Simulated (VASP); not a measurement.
# A slab model of a single sheet of HfTeSe, part 2 of 3

Aim: model a single sheet of HfTeSe by a slab and find how far its highest filled level lies below the vacuum.

VASP 6.6.1; PBEsol; plane waves and PAW (Te, Hf, Se).

So far. Step 2 (Relaxing the slab): The run ended after 4 ionic steps, 0.002 eV below its first step, once the forces on the free atoms met EDIFFG = -0.03.

### 3. Potential and states of the slab

A static run writes the electrostatic potential without exchange and correlation (LVHAR), which is flat in the vacuum and gives the level to count from. The dipole correction cancels the field that unlike faces would set up across the vacuum.

Input file INCAR:

```
SYSTEM = HfTeSe
PREC = Normal
ENCUT = 300
EDIFF = 1E-06
NELM = 120
ISMEAR = 0
SIGMA = 0.05
LREAL = .FALSE.
ALGO = Fast
GGA = PS
NBANDS = 21
LORBIT = 11
LWAVE = .TRUE.
LCHARG = .TRUE.
IDIPOL = 3
LDIPOL = .TRUE.
DIPOL = 0.5 0.5 0.497
LVHAR = .TRUE.
LVACPOTAV = .TRUE.
LELF = .TRUE.
NEDOS = 1500
```

Input file POSCAR:

```
HfTeSe
1.0
    3.8840129110      0.0000000000      0.0000000000
   -1.9420064550      3.3636538490      0.0000000000
    0.0000000000      0.0000000000     18.2710317100
Te Hf Se
1 1 1
Direct
    0.6666666670      0.3333333330      0.5891367095
    0.0000000000      0.0000000000      0.4894401754
    0.3333333330      0.6666666670      0.4112891502
```

Input file KPOINTS:

```
Automatic mesh
0
Gamma
9 9 1
0 0 0
```

Input file KPOINTS_OPT:

```
Line mode
14
Line-mode
Reciprocal
  0.00000000   0.00000000   0.00000000 GAMMA
  0.50000000   0.00000000   0.00000000 M

  0.50000000   0.00000000   0.00000000 M
  0.33333333   0.33333333   0.00000000 K

  0.33333333   0.33333333   0.00000000 K
  0.00000000   0.00000000   0.00000000 GAMMA
```

The projector-augmented-wave data sets are Te, Hf and Se (PBE family, release 64).

Launch:

```console
$ mpirun -np 2 vasp_std
```

The program printed:

```text
[banner, memory and clock lines left out]
running    2 mpi-ranks, on    1 nodes
 distrk:  each k-point on    2 cores,    1 groups
 distr:  one band on    1 cores,    2 groups

 POSCAR found type information on POSCAR TeHfSe
 POSCAR found :  3 types and       3 ions
 [... a notice as in an earlier step ...]

 LDA part: xc-table for (Slater+PW92), standard interpolation
|                                                                             |
|           W    W    AA    RRRRR   N    N  II  N    N   GGGG   !!!           |
|           W    W   A  A   R    R  NN   N  II  NN   N  G    G  !!!           |
|           W    W  A    A  R    R  N N  N  II  N N  N  G       !!!           |
|           W WW W  AAAAAA  RRRRR   N  N N  II  N  N N  G  GGG   !            |
|           WW  WW  A    A  R   R   N   NN  II  N   NN  G    G                |
|           W    W  A    A  R    R  N    N  II  N    N   GGGG   !!!           |
|                                                                             |
|     The number of bands has been changed from the values supplied in        |
|     The orbitals not found in the WAVECAR file will be initialized with     |
|     random numbers, which is usually adequate. For correlated               |
|     calculations, however, you should redo the groundstate calculation.     |
|     I found NBANDS = 21. Now, NBANDS = 22.                                  |
|                                                                             |

 POSCAR, INCAR and KPOINTS ok, starting setup
 FFT: planning ... GRIDC
 FFT: planning ... GRID_SOFT
 FFT: planning ... GRID
 WAVECAR not read
 entering main loop
       N       E                     dE             d eps       ncg     rms          rms(c)
DAV:   1     0.594444825628E+02    0.59444E+02   -0.34378E+03   528   0.332E+02
DAV:   2    -0.150824161694E+02   -0.74527E+02   -0.68889E+02   764   0.859E+01
DAV:   3    -0.220964352882E+02   -0.70140E+01   -0.69254E+01   702   0.294E+01
DAV:   4    -0.222714761000E+02   -0.17504E+00   -0.17497E+00   778   0.528E+00
DAV:   5    -0.222726713992E+02   -0.11953E-02   -0.11953E-02   714   0.394E-01    0.119E+01
RMM:   6    -0.211704940249E+02    0.11022E+01   -0.10077E+00   599   0.300E+00    0.648E+00
RMM:   7    -0.210238564180E+02    0.14664E+00   -0.48013E-01   630   0.211E+00    0.124E+00
RMM:   8    -0.210035843103E+02    0.20272E-01   -0.37250E-02   684   0.727E-01    0.395E-01
RMM:   9    -0.210021111479E+02    0.14732E-02   -0.54595E-03   716   0.324E-01    0.211E-01
RMM:  10    -0.210018151261E+02    0.29602E-03   -0.12663E-03   674   0.142E-01    0.798E-02
RMM:  11    -0.210014899318E+02    0.32519E-03   -0.67089E-04   704   0.957E-02    0.336E-02
RMM:  12    -0.210015344884E+02   -0.44557E-04   -0.15020E-04   752   0.423E-02    0.234E-02
RMM:  13    -0.210016356511E+02   -0.10116E-03   -0.11080E-04   723   0.320E-02    0.242E-02
RMM:  14    -0.210017250487E+02   -0.89398E-04   -0.22548E-05   746   0.165E-02    0.108E-02
RMM:  15    -0.210017878279E+02   -0.62779E-04   -0.12516E-05   735   0.112E-02    0.103E-02
RMM:  16    -0.210018090120E+02   -0.21184E-04   -0.50814E-06   735   0.669E-03    0.280E-03
RMM:  17    -0.210018336434E+02   -0.24631E-04   -0.34942E-06   716   0.543E-03    0.425E-03
RMM:  18    -0.210018657511E+02   -0.32108E-04   -0.15233E-06   690   0.369E-03    0.231E-03
RMM:  19    -0.210018981823E+02   -0.32431E-04   -0.10596E-06   661   0.255E-03    0.106E-03
RMM:  20    -0.210019094998E+02   -0.11318E-04   -0.50878E-07   649   0.166E-03    0.620E-04
RMM:  21    -0.210019121010E+02   -0.26012E-05   -0.80932E-08   564   0.825E-04    0.189E-04
RMM:  22    -0.210019125293E+02   -0.42830E-06   -0.13406E-08   517   0.610E-04
|                                                                             |
|           W    W    AA    RRRRR   N    N  II  N    N   GGGG   !!!           |
|           W    W   A  A   R    R  NN   N  II  NN   N  G    G  !!!           |
|           W    W  A    A  R    R  N N  N  II  N N  N  G       !!!           |
|           W WW W  AAAAAA  RRRRR   N  N N  II  N  N N  G  GGG   !            |
|           WW  WW  A    A  R   R   N   NN  II  N   NN  G    G                |
|           W    W  A    A  R    R  N    N  II  N    N   GGGG   !!!           |
|                                                                             |
|     Did not find any points to average over, which means that no vacuum     |
|     field-free region was found. Please increase the size of  your cell     |
|     in the dimension of the dipole correction to obtain accurate            |
|     workfunction values.                                                    |
|                                                                             |

   1 F= -.21001913E+02 E0= -.21000804E+02  d E =-.221615E-02
 Start KPOINTS_OPT (optional k-point list driver)
k-point batch [1-12\42]
       N       E                     dE             ncg
DAV:   1    -0.284567443813E+03   -0.18674E+04      528
DAV:   2    -0.115472464817E+04   -0.87016E+03      720
DAV:   3    -0.125103342525E+04   -0.96309E+02      698
DAV:   4    -0.125326000936E+04   -0.22266E+01      722
DAV:   5    -0.125327079212E+04   -0.10783E-01      742
DAV:   6    -0.125327136956E+04   -0.57744E-03      736
DAV:   7    -0.125327137417E+04   -0.46084E-05      736
DAV:   8    -0.125327137428E+04   -0.11348E-06      536
[...]
k-point batch [37-42\42]
       N       E                     dE             ncg
DAV:   1     0.166425121617E+04   -0.37373E+03      264
DAV:   2     0.123207433821E+04   -0.43218E+03      362
DAV:   3     0.118347765662E+04   -0.48597E+02      314
DAV:   4     0.118234203944E+04   -0.11356E+01      380
DAV:   5     0.118233607225E+04   -0.59672E-02      350
DAV:   6     0.118233575363E+04   -0.31862E-03      398
DAV:   7     0.118233575106E+04   -0.25656E-05      360
DAV:   8     0.118233575099E+04   -0.68693E-07      244
 writing wavefunctions
```

The job ended after 33 s (2 MPI ranks of AMD EPYC 7R43, shared host; peak memory 0.25 GiB; 65 s of CPU time).

Parts of OUTCAR (step 3):

```text
The static configuration has the point symmetry C_3v.

 Found     12 irreducible k-points:

   k-points           NKPTS =     12   k-points in BZ     NKDIM =     12   number of bands    NBANDS=     22

   NELECT =      16.0000    total number of electrons

 dipolmoment           0.000000      0.000000      0.003263 electrons x Angstroem

 E-fermi :  -1.4808

 k-point     1 :       0.0000    0.0000    0.0000
  band No.  band energies     occupation
    ...
      2     -12.9545      2.00000
      3      -6.3087      2.00000
      4      -4.5930      2.00000
      5      -4.5930      2.00000
      6      -3.1885      2.00000
      7      -1.4529      0.43033
      8      -1.4529      0.43020
      9      -0.7610      0.00000
     10      -0.7610      0.00000
     11      -0.2433      0.00000
    ...

 k-point     2 :       0.1111    0.0000    0.0000
  band No.  band energies     occupation
    ...
      4      -4.9346      2.00000
      5      -4.5535      2.00000
      6      -2.9554      2.00000
      7      -2.5391      2.00000
      8      -1.9518      2.00000
      9      -0.7353      0.00000
     10      -0.2301      0.00000
     11       0.1632      0.00000
     12       1.8945      0.00000
     13       2.5798      0.00000
    ...

  Total       -1.4607391     -1.4607391     -0.0932596     -0.0000000      0.0000000      0.0000000
  in kB       -9.8045625     -9.8045625     -0.6259636     -0.0000000      0.0000000      0.0000000
  external PRESSURE =      -6.7450295 kB  Pullay stress =       0.0000000 kB

 POSITION                                       TOTAL-FORCE (eV/Angst)
 -----------------------------------------------------------------------------------
      1.94201      1.12122     10.76414        -0.000000      0.000000     -0.029539
      0.00000      0.00000      8.94258         0.000000      0.000000      0.019132
     -0.00000      2.24244      7.51468        -0.000000      0.000000      0.010407
 -----------------------------------------------------------------------------------
    total drift:                                0.000007      0.000004     -0.000236

  FREE ENERGIE OF THE ION-ELECTRON SYSTEM (eV)
  ---------------------------------------------------
  free  energy   TOTEN  =       -21.0019125293 eV

  energy  without entropy=      -20.9996963771  energy(sigma->0) =      -21.00080445

 vacuum level on the upper side and lower side of the slab         3.335         3.289

 total charge
# of ion       s       p       d       tot
------------------------------------------
    1        1.377   2.039   0.031   3.447
    2        0.466   0.540   1.914   2.920
    3        1.457   2.413   0.028   3.898
--------------------------------------------------
tot          3.300   4.991   1.973  10.264

[... 6 parts as in an earlier step ...]

[... 6 further parts left out ...]
```

Numbers from this step:

```
electronic cycles                          : 22
Fermi energy                               : -1.481 eV
DOS at the Fermi level                     : 1.465 states/eV/cell
dipole moment                              : 0, 0, 0.003263 e·Å
vacuum levels                              : 3.335, 3.289 eV
work functions of the upper and lower face : 4.816, 4.770 eV
```

Electronic bands along the path, in eV, zero at the Fermi level; # counts the bands kept:

| point | #3 | #4 | #5 | #6 | #7 | #8 | #9 | #10 |
| --- | --- | --- | --- | --- | --- | --- | --- | --- |
| Γ | -3.11 | -1.71 | 0.03 | 0.03 | 0.72 | 0.72 | 1.24 | 3.33 |
| 0.46 of the way | -3.00 | -2.67 | -1.28 | -1.03 | 0.40 | 1.85 | 2.01 | 3.27 |
| M | -3.06 | -3.00 | -2.05 | -1.34 | 0.01 | 2.28 | 2.29 | 3.78 |
| 0.54 of the way | -3.41 | -2.85 | -2.46 | -2.11 | 0.89 | 2.01 | 2.29 | 3.57 |
| K | -3.94 | -2.75 | -2.63 | -2.34 | 1.32 | 1.86 | 2.10 | 3.66 |
| 0.54 of the way | -3.17 | -2.79 | -1.67 | -1.27 | 0.86 | 1.45 | 2.35 | 3.36 |
| Γ | -3.11 | -1.71 | 0.03 | 0.03 | 0.72 | 0.72 | 1.24 | 3.33 |

Of the projections kept (Te, Hf, Se), the largest for each band there; the rest of the weight can lie on other orbitals:

| point | #3 | #4 | #5 | #6 | #7 | #8 | #9 | #10 |
| --- | --- | --- | --- | --- | --- | --- | --- | --- |
| Γ | Hf 0.51 | Te 0.50 | Te 0.62 | Te 0.62 | Hf 0.95 | Hf 0.95 | Hf 0.85 | Hf 0.44 |
| M | Se 0.52 | Se 0.45 | Te 0.59 | Te 0.62 | Hf 0.81 | Hf 0.99 | Hf 0.97 | Hf 0.68 |
| K | Te 0.47 | Te 0.44 | Se 0.58 | Te 0.59 | Hf 0.96 | Hf 0.83 | Hf 0.83 | Hf 0.85 |
| Γ | Hf 0.51 | Te 0.50 | Te 0.62 | Te 0.62 | Hf 0.95 | Hf 0.95 | Hf 0.85 | Hf 0.44 |

The density of states has structure finer than the step of the table below, so its rows give means over 1 eV, whole bins alone (the curve runs from -12.0 to 7.90 eV). Peaks (eV: height): total -3.9: 8.14, -3.2: 7.33, -3.1: 10.0, 2.3: 9.75; Te s -11.2: 1.26, -11.0: 1.61, -10.7: 2.56, -10.6: 2.54; Te p -4.0: 1.07, -2.1: 1.45, -1.7: 1.42, -1.3: 1.42; Hf s -5.3: 0.447, -4.9: 0.609, -4.7: 0.453, -4.4: 0.555; Hf p -4.0: 0.535, 6.6: 0.464, 6.8: 0.437, 7.6: 0.514.

Means over bins of 0.067 eV. The density of states by energy, zero at the Fermi level; means over each step; 7 of 8 lines; values in states/eV/cell:

| energy (eV) | total | Te s | Te p | Hf s | Hf p | Hf d | Se s |
| --- | --- | --- | --- | --- | --- | --- | --- |
| -11 | 1.87 | 1.18 | 0.00989 | 0.0291 | 0.0369 | 0.0486 | 0.0249 |
| -10 | 0.124 | 0.0838 | 6.0e-4 | 3.9e-4 | 0.00235 | 0.00478 | 3.8e-5 |
| -9 | 0 | 0 | 0 | 0 | 0 | 0 | 0 |
| -8 | 0 | 0 | 0 | 0 | 0 | 0 | 0 |
| -7 | 0 | 0 | 0 | 0 | 0 | 0 | 0 |
| -6 | 9.4e-4 | 1.0e-5 | 8.8e-5 | 1.5e-4 | 2.5e-6 | 8.2e-5 | 5.0e-6 |
| -5 | 1.51 | 0.0248 | 0.125 | 0.237 | 0.0134 | 0.126 | 0.0150 |
| -4 | 2.68 | 0.0262 | 0.288 | 0.0988 | 0.145 | 0.322 | 0.0218 |
| -3 | 3.82 | 0.00956 | 0.445 | 0.0222 | 0.117 | 0.849 | 0.0118 |
| -2 | 2.38 | 0.0259 | 0.694 | 0.0214 | 0.112 | 0.298 | 0.00545 |
| -1 | 1.47 | 0.00765 | 0.443 | 0.00782 | 0.0691 | 0.168 | 0.00167 |
| 0 | 0.698 | 0.00240 | 0.0649 | 0.0170 | 0.00798 | 0.324 | 0.00233 |
| 1 | 1.80 | 0.00299 | 0.0954 | 0.0232 | 0.0178 | 1.07 | 0.00262 |
| 2 | 3.66 | 0.00720 | 0.174 | 0.0664 | 0.0200 | 2.53 | 5.2e-4 |
| 3 | 1.05 | 0.0103 | 0.0308 | 0.0118 | 0.0148 | 0.470 | 0.0371 |
| 4 | 3.10 | 0.0345 | 0.161 | 0.130 | 0.0557 | 1.22 | 0.0378 |
| 5 | 2.85 | 0.0466 | 0.0942 | 0.145 | 0.0723 | 0.431 | 0.0466 |
| 6 | 3.33 | 0.0447 | 0.126 | 0.132 | 0.142 | 0.188 | 0.0296 |
| 7 | 3.91 | 0.0353 | 0.109 | 0.0622 | 0.209 | 0.154 | 0.0227 |

Zero at the Fermi level. Table of planar average of the electrostatic potential by height:

height (Å), planar average of the electrostatic potential (eV) and a bar from the least value:
```
        0        4.8 ##############################
        1        4.8 ##############################
        2        4.8 ##############################
        3        4.8 ##############################
        4        4.8 ##############################
        5        4.8 ##############################
        6        4.4 #############################
        7       -3.4 ################
        8       -7.8 ########
        9       -6.4 ###########
       10       -5.4 ############
       11      -12.6 
       12        3.2 ###########################
       13        4.7 ##############################
       14        4.8 ##############################
       15        4.8 ##############################
       16        4.8 ##############################
       17        4.8 ##############################
       18        4.8 ##############################
```

Density of states in the PAW spheres, an atom over height of the layer and energy from the Fermi level.

Values in states/eV, 22 rows by 3 columns, each cell a mean:
```
0.11 0.82 0.09
0.08 0.43 0.08
0.04 0.09 0.10
0.02 0.07 0.09
0.33 0.45 0.82
0.38 0.37 0.74
0.35 0.58 1.02
0.18 0.33 0.46
0.56 0.56 0.41
1.70 1.58 0.57
0.52 0.48 0.17
0.89 0.78 0.49
0.40 0.38 0.21
0.56 0.56 0.24
0.32 0.36 0.14
0.11 0.14 0.06
0.00 0.00 0.00
0.00 0.00 0.00
0.00 0.00 0.00
0.00 0.00 0.00
0.00 0.00 0.00
0.00 0.00 0.00
```
Columns: height of the layer (Å) from 7.5 to 10.8 (not evenly spaced); rows upwards: energy from the Fermi level (eV) from -7.9 to 0.5.

ELF in the ca plane at fractional y = 0.000, with atoms of Hf within 0.2 Å of it. It is the smooth field of the valence electrons, not physical close to the nuclei.

Ten even steps from '0' (0.00) to '9' (0.82), each cell a mean:
```
00000000000000000110000012210000000000000000
00000000000000012443200256542100000000000000
00000000000000136787411588876420000000000000
00000000000001368998633689999741010000000000
00000000000021368998743689999742000110000000
00000000000000247898522689997531010000000000
00000000000000024565301467754210000000000000
00000000000000001221000124321000000000000000
00000000000000000000000001100000000000000000
```
Columns run along c (18.3 Å), rows up along a (3.9 Å). Atoms in or near the plane, at fractional coordinates: Hf at (0.49, 0.00).

Valence density in the ca plane at fractional y = 0.000, with atoms of Hf within 0.2 Å of it. It is the smooth field of the valence electrons, not physical close to the nuclei.

Values in e/Å³, 5 rows by 16 columns, each cell a mean:
```
0.00 0.00 0.00 0.00 0.00 0.01 0.08 0.19 0.18 0.11 0.03 0.00 0.00 0.00 0.00 0.00
0.00 0.00 0.00 0.00 0.00 0.04 0.20 0.19 0.19 0.24 0.07 0.01 0.00 0.00 0.00 0.00
0.00 0.00 0.00 0.00 0.00 0.05 0.28 0.20 0.19 0.31 0.11 0.01 0.00 0.00 0.00 0.00
0.00 0.00 0.00 0.00 0.00 0.03 0.16 0.19 0.19 0.20 0.06 0.00 0.00 0.00 0.00 0.00
0.00 0.00 0.00 0.00 0.00 0.01 0.07 0.18 0.16 0.09 0.02 0.00 0.00 0.00 0.00 0.00
```
Columns run along c (18.3 Å), rows up along a (3.9 Å). Atoms in or near the plane, at fractional coordinates: Hf at (0.49, 0.00).

Electrostatic potential energy in the ca plane at fractional y = 0.000, with atoms of Hf within 0.2 Å of it. With pseudopotentials it is smooth inside the atoms' cores, unlike the true potential.

Ten even steps from '0' (-20 eV) to '9' (3 eV), each cell a mean:
```
99999999999999999862000048999999999999999999
99999999999999999874100368899999999999999999
99999999999999999877545677789999999999999999
99999999999999998777778876678999999999999999
99999999999999998777888876568999999999999999
99999999999999999877767776678999999999999999
99999999999999999876322578889999999999999999
99999999999999999873000158999999999999999999
99999999999999999861000047999999999999999999
```
Columns run along c (18.3 Å; values clipped at the 3rd and 97th percentile), rows up along a (3.9 Å). Atoms in or near the plane, at fractional coordinates: Hf at (0.49, 0.00).

The map of layer states is cut here 0.5 eV above the Fermi level, so it leaves out the states above that.

The vacuum level lies 4.82 eV above the Fermi level at the upper face; the two faces differ by 0.05 eV, the step that the slab's dipole of 0.003 e·Å makes.

The program found no field-free point at its default tolerance, but its printed level agrees with the flat part of the planar average.

On this mesh the fine structure of the density of states is sampling noise, and high empty states may be cut by the number of bands.

[end of part 2 of 3]

[Lines on the potential files, build, host, timing and source positions are cut from VASP's logs without a mark.]

[Logs are printed without paths, hosts, clocks, repeated set-up lines and the standing remarks that a program may print on its own settings, such as how far it seeks lower states.]

[Hosts, paths, dates, database ids (printed as entryN), source tags and the programs' standing remarks are cut or masked in the printed files.]

[Runs that stopped without an error message from VASP are left out.]

[In band tables of VASP the shares of atoms and orbitals are scaled to a sum of 1 inside the atoms' spheres.]
